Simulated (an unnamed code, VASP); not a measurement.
**AgI (Iodargyrite): VASP beside the unnamed code**

Wanted: the spread between two codes on one cell, functional and k mesh. The cell is taken from a series of runs on this material, whose earlier steps may have relaxed, scaled, displaced or heated it; both programs get it as it stands.

Calculated with the unnamed code; plane waves, with VASP 6.6.1 beside it; PBE.

**1. Set-up**

The structure is hexagonal, space group P6_3mc (No. 186). Conventional cell: a = 4.685 Å, b = 4.685 Å, c = 7.663 Å, α = 90.00°, β = 90.00°, γ = 120.00°. Ag has 4 I at 2.87 Å nearest. I has 4 Ag at 2.87 Å nearest. Farther neighbours and most contacts between anions are not listed.

**2. The unnamed code: zone-centre phonons, PBE**

The unnamed code runs on its default PAW (the set named soft_2) files.

Second derivatives magnify differences that forces hide, and they need a tight electronic threshold.

input.yaml reads:

```yaml
crystal:
  lattice:
    - [4.6851566737, 0.0, 0.0]
    - [-2.3425783368, 4.0574647002, 0.0]
    - [0.0, 0.0, 7.6631062173]
  atoms:
    - { symbol: Ag, position: [0.6666666667, 0.3333333333, 0.6276225932] }
    - { symbol: Ag, position: [0.3333333333, 0.6666666667, 0.1276225932] }
    - { symbol: I, position: [0.6666666667, 0.3333333333, 0.0023774068] }
    - { symbol: I, position: [0.3333333333, 0.6666666667, 0.5023774068] }
kpoints:
  mp_grid: { grid: [6, 6, 4] }
hamiltonian:
  xc: pbe
scf:
  occupations: { method: fixed }
output:
  eigenvalues: true
phonons:
  method: dfpt
  dielectric: true
  rigid_motions: translations
basis:
  ecutwfc: 340
```

Command:

```sh
> dft run input.yaml --threads 8 --pin off --max-ram 14336MiB --backend cpu --events-out ev --progress --plain --runs-dir out
```

Numbers of over 12 decimals in the logs are rounded to 6 here.

What it wrote:

```text
Warning: basis.ecutwfc = 340 eV is below the records' recommended 420 eV, and the density's cutoff is lower with it unless basis.ecutrho_ratio is high enough to keep the records' density cutoff: compare with a run at a higher cutoff
Engine: dft, x86_64-unknown-linux-gnu
Pseudopotentials: kind: paw
Pseudopotential: Ag, paw, valence charge 19, recommended cutoff 420 eV (normal), Ag.paw
Pseudopotential: I, paw, valence charge 17, recommended cutoff 420 eV (normal), I.paw
Functional definition: PBE
  parameter kappa = 0.804
  parameter beta = 0.066725
  exchange = pbe_x(kappa = kappa, mu = beta*pi^2/3)
  correlation = pbe_c(beta = beta)
Crystal: 4 atoms, lattice volume = 145.675 Å³
Basis set: ecut = 340 eV, 2069 PW (Γ), exchange–correlation on 60×60×96 points (8 copies of the dense FFT grid, shifted against one another)
Bands: 44, of which v1, the nominal top of the filled ones, is band 36 counted from 1 (35 counted from 0)
Symmetry: 12 space group operations
k-points: 47 of 144 (irreducible under 2 space group operations, time reversal used)
Non-local potential: Ag, projectors of the file, l = 0: 3, l = 1: 2, l = 2: 2, l = 3: 1
Non-local potential: I, projectors of the file, l = 0: 2, l = 1: 2, l = 2: 2, l = 3: 2
PAW form: soft (Blöchl's): semilocal exchange-correlation on the pseudo side does not see the compensation charge
PAW one-centre angular grid: Ag, 590 points (default); XC on 64 Gauss nodes
PAW one-centre angular grid: I, 590 points (default); XC on 64 Gauss nodes
Initial density: superposition of atomic densities (neutral atoms: chi_scale 0, normalization atom), corrected by the library's trained network
Initial wavefunctions: pseudopotential atomic-orbital guess
Functional: x = pbe(κ = 0.804, μ = 0.219515), c = pbe(β = 0.066725)
SCF iter   1: F=—  HF=-30207.983179 eV  |F-HF|=—  |Δ(HF+E_count)|=         —  Δρ=1.07e-3  dr2=2.28e-3  ethr=1.77e-3  ⟨swp⟩=5.2  Hψ=6911  notcnv=0  defer=279
preconditioner: auto → Resta (q_TF=auto, 2.426 Å⁻¹)  ε∞=4.9  [insulator: Δε(μ)=1.358 eV  Ē_g=9.406 eV  n_scr=34 (ndim 8)  ℏωp=18.5 eV  f_vac=0.241  ε∞_Penn≈4.9]
SCF iter   2: F=—  HF=-30207.983778 eV  |F-HF|=—  |Δ(HF+E_count)|=   6.00e-4  Δρ=6.44e-4  dr2=9.09e-4  ethr=3.16e-6  ⟨swp⟩=3.1  Hψ=4224  notcnv=0  defer=282
SCF iter   3: F=—  HF=-30207.983886 eV  |F-HF|=—  |Δ(HF+E_count)|=   1.08e-4  Δρ=3.51e-4  dr2=1.38e-4  ethr=1.26e-6  ⟨swp⟩=2.0  Hψ=2859  notcnv=0  defer=282
SCF iter   4: F=—  HF=-30207.983870 eV  |F-HF|=—  |Δ(HF+E_count)|=   1.67e-5  Δρ=1.07e-4  dr2=1.77e-5  ethr=1.92e-7  ⟨swp⟩=2.0  Hψ=3515  notcnv=0  defer=281
SCF iter   5: F=—  HF=-30207.983883 eV  |F-HF|=—  |Δ(HF+E_count)|=   1.30e-5  Δρ=5.00e-5  dr2=4.94e-6  ethr=2.46e-8  ⟨swp⟩=2.0  Hψ=2588  notcnv=0  defer=274
SCF iter   6: F=—  HF=-30207.983878 eV  |F-HF|=—  |Δ(HF+E_count)|=   4.32e-6  Δρ=1.16e-5  dr2=2.81e-7  ethr=6.87e-9  ⟨swp⟩=2.0  Hψ=2767  notcnv=0  defer=263
SCF iter   7: F=—  HF=-30207.983879 eV  |F-HF|=—  |Δ(HF+E_count)|=   5.58e-7  Δρ=7.59e-6  dr2=9.58e-8  ethr=3.90e-10  ⟨swp⟩=2.0  Hψ=3235  notcnv=0  defer=268
SCF iter   8: F=—  HF=-30207.983879 eV  |F-HF|=—  |Δ(HF+E_count)|=   6.11e-8  Δρ=1.55e-6  dr2=3.79e-9  ethr=1.33e-10  ⟨swp⟩=2.0  Hψ=2765  notcnv=0  defer=268
SCF iter   9: F=—  HF=-30207.983879 eV  |F-HF|=—  |Δ(HF+E_count)|=   7.24e-9  Δρ=3.72e-7  dr2=2.64e-10  ethr=5.27e-12  ⟨swp⟩=2.0  Hψ=2765  notcnv=0  defer=269
SCF iter  10: F=-30207.983879 eV  HF=-30207.983879 eV  |F-HF|=2.55e-11  |Δ(HF+E_count)|=  6.08e-10  Δρ=9.58e-8  dr2=2.03e-11  ethr=1.00e-12  ⟨swp⟩=16.5  Hψ=14490  notcnv=0
SCF 1 converged in 10 iterations: F = -30207.983879 eV  dr2 = 2.03e-11
  greatest PAW one-centre occupation: 1.000 electrons in one spin orbital (limit 2), on the Ag atom at site 0 (counted from 0), in its partial waves of l = 0
DFPT response loops at Γ: preconditioner auto → none (the input reference at scf.mixing.eps_inf says where Resta's filter doesn't serve); β = 0.50; Broyden in place of MSR1
── the response to a field inside a basis, on 10×10×6 k-points: an SCF that follows is theirs, and a resumed run solves both again ──
Bands: 37, of which v1, the nominal top of the filled ones, is band 36 counted from 1 (35 counted from 0)
k-points: 90 of 600 (irreducible under 4 space group operations, time reversal used)
Initial density: handed on by an earlier stage of this run
Initial wavefunctions: pseudopotential atomic-orbital guess (no wavefunctions were taken with the density)
Eigensolver: Dense (90 Hₖ)
SCF iter   1: F=—  HF=-30207.904506 eV  |F-HF|=—  |Δ(HF+E_count)|=         —  Δρ=4.93e-4  dr2=1.07e-4  ethr=1.00e-1
preconditioner: auto → Resta (q_TF=auto, 2.426 Å⁻¹)  ε∞=8.1  [insulator: Δε(μ)=1.597 eV  Ē_g=6.943 eV  n_scr=34 (ndim 8)  ℏωp=18.5 eV  f_vac=0.238  ε∞_Penn≈8.1]
SCF iter   2: F=—  HF=-30207.904474 eV  |F-HF|=—  |Δ(HF+E_count)|=   3.22e-5  Δρ=1.95e-4  dr2=2.35e-5  ethr=1.48e-7
SCF iter   3: F=—  HF=-30207.904478 eV  |F-HF|=—  |Δ(HF+E_count)|=   4.18e-6  Δρ=9.36e-5  dr2=7.97e-6  ethr=3.26e-8
SCF iter   4: F=—  HF=-30207.904479 eV  |F-HF|=—  |Δ(HF+E_count)|=   3.38e-7  Δρ=1.69e-5  dr2=5.65e-7  ethr=1.11e-8
SCF iter   5: F=-30207.904479 eV  HF=-30207.904479 eV  |F-HF|=7.43e-8  |Δ(HF+E_count)|=   5.00e-8  Δρ=5.35e-6  dr2=8.61e-8  ethr=7.84e-10
SCF 1 converged in 5 iterations: F = -30207.904479 eV  dr2 = 8.61e-8
  greatest PAW one-centre occupation: 1.000 electrons in one spin orbital (limit 2), on the Ag atom at site 1 (counted from 0), in its partial waves of l = 0
DFPT response loops at Γ: mixed as the last ones told, above
WARN: field response: ε∞ stands inside a basis, on 10×10×6 points; the force constants stand on the 6×6×4 k-mesh, whose period is 11.09 times the interband length at k = (0.0000, 0.0000, 0.0000), direct gap 1.367 eV, under 14: take them and everything formed from them as unconverged, and compare with a denser kpoints.mp_grid
SCF converged after 10 iterations
Free energy (F): -30207.983879 eV
Harris-Foulkes:  -30207.983879 eV  (|F-HF|=2.55e-11)
Internal energy: -30207.983879 eV  (E = F + TS)
E sigma→0 (E₀):  -30207.983879 eV
Fermi energy:    5.922851 eV
--- Per-component energies (eV) ---
  E_band       = -1606.248259
  E_kinetic    = 1433.101011
  E_local      = -11309.579048  (includes V_loc(G=0)·N_el)
  E_nonlocal   = -16.317063
  E_hartree    = 5336.918909
  E_xc         = -622.295846
  E_vxc        = -722.056464  (∫ρ·V_xc dr)
  E_paw        = -17442.275370  (= ΣΔE_a)
  E_vpaw       = -1665.237944  (= ΣTr[D̂ρ^β])
  E_aug_tail   = 0.003514  (compensation charges beyond the density's cutoff)
  E_ewald      = -7587.539985
  E_smearing   = -0.000000  (= −TS)
  E_closure    = 0.000000  (closes the sum)
  Σ components = -30207.983879   (vs F -30207.983879, Δ=0.00e0)
--- Band table (eV; the first three rows and the last of 47) ---
  k-point 0: bands = [... 32 lower, 5.2883, 5.8648, 5.9229, 5.9229, 7.2902, 8.5967, 11.7869, 11.7869, ... 4 higher]
  k-point 1: bands = [... 32 lower, 5.3774, 5.3774, 5.8256, 5.8256, 7.9098, 8.6359, 11.5747, 11.8513, ... 4 higher]
  k-point 2: bands = [... 32 lower, 5.5973, 5.5973, 5.5973, 5.5973, 8.5591, 8.5591, 11.5763, 11.5763, ... 4 higher]
  k-point 46: bands = [... 32 lower, 4.1308, 4.4176, 4.8978, 5.0712, 9.4657, 10.0395, 11.0677, 11.3320, ... 4 higher]
--- Phonons (Γ-DFPT): 4 representative perturbations + reference, on 47 of 144 k-points (Σ response iterations 12) ---
  k mesh reduced under 2 symmetry operations, with k and −k counted as one. Each operation leaves every solved perturbation unchanged. A smaller set is not considered because the run solves the response to a homogeneous field
  ASR residual: 8.884e-5 → 0.000e0 eV/Å²; symmetrization residual: 3.635e-5 eV/Å²
  ASR residual per site (eV/Å²): 8.88e-5 8.88e-5 8.00e-5 8.00e-5
  Γ frequencies (cm⁻¹): 0.00 0.00 0.00 21.07 21.07 71.75 89.78 91.12 91.12 95.56 95.56 109.19
  ε∞ (high-frequency dielectric tensor):
        5.025794     0.000000     0.000000
        0.000000     5.025794     0.000000
        0.000000     0.000000     5.090876
  ε⁰ (static dielectric tensor: ions relaxed, cell fixed):
        7.210092    -0.000000     0.000000
       -0.000000     7.210092    -0.000000
        0.000000    -0.000000     7.484649
  ε⁰ − ε∞ (ionic part):
        2.184298    -0.000000     0.000000
       -0.000000     2.184298    -0.000000
        0.000000    -0.000000     2.393773
  softest optical mode at Γ: 21.07 cm⁻¹; the repairs (sum rule, projections) moved no ω² at Γ by more than (1.15 cm⁻¹)²
  Born effective charges Z* (e; rows j = field, columns β = displacement):
    site 0:
         1.25109    0.00000    0.00000
         0.00000    1.25109    0.00000
         0.00000   -0.00000    1.29044
    site 1:
         1.25109    0.00000    0.00000
         0.00000    1.25109    0.00000
         0.00000    0.00000    1.29044
    site 2:
        -1.25109   -0.00000   -0.00000
        -0.00000   -1.25109   -0.00000
        -0.00000    0.00000   -1.29044
    site 3:
        -1.25109   -0.00000   -0.00000
        -0.00000   -1.25109   -0.00000
        -0.00000   -0.00000   -1.29044
  Z* charge neutrality: 7.800e-3 e pre-enforcement
  solved inside a basis spanned on kpoints, on 10×10×6 k-points, its susceptibility summed on 14×14×8: ε∞ is read to err by 1.8e-2, Z* by 2.4e-2 e (field_mesh: kpoints solves on kpoints); Z* is corrected for what the basis lacks
  optical modes at Γ without the LO–TO term, one row a degenerate level:
      ω (cm⁻¹)  modes    IR ((D/Å)²/amu)
         21.07      2             0.0000
         71.75      1             0.0000
         89.78      1             1.3178
[...]
optical modes at Γ + LO–TO along q̂ = [1.0000, 0.0000, 0.0000]:
      ω (cm⁻¹)  modes    IR ((D/Å)²/amu)
[...]
optical modes at Γ + LO–TO along q̂ = [0.0000, 1.0000, 0.0000]:
      ω (cm⁻¹)  modes    IR ((D/Å)²/amu)
[...]
109.14      1             1.2387
        109.19      1             0.0000
  optical modes at Γ + LO–TO along q̂ = [0.0000, 0.0000, 1.0000]:
      ω (cm⁻¹)  modes    IR ((D/Å)²/amu)
         21.07      2             0.0000
         71.75      1             0.0000
         91.12      2             2.4773
         95.56      2             0.0000
        108.86      1             1.3178
        109.19      1             0.0000
```

It took 79 s on 8 threads of Intel Xeon at 2.70GHz, shared host; peak memory 1.4 GiB.

(Part 1 of 3 ends here.)

[Lines on the potential files, build, host, timing and source positions are cut from VASP's logs without a mark.]

[Logs are printed without paths, hosts, clocks, repeated set-up lines and the standing remarks that a program may print on its own settings, such as how far it seeks lower states.]

[Hosts, paths, dates, database ids (printed as entryN), source tags and the programs' standing remarks are cut or masked in the printed files.]

[VASP runs that did not converge can be left out without a line of their own.]
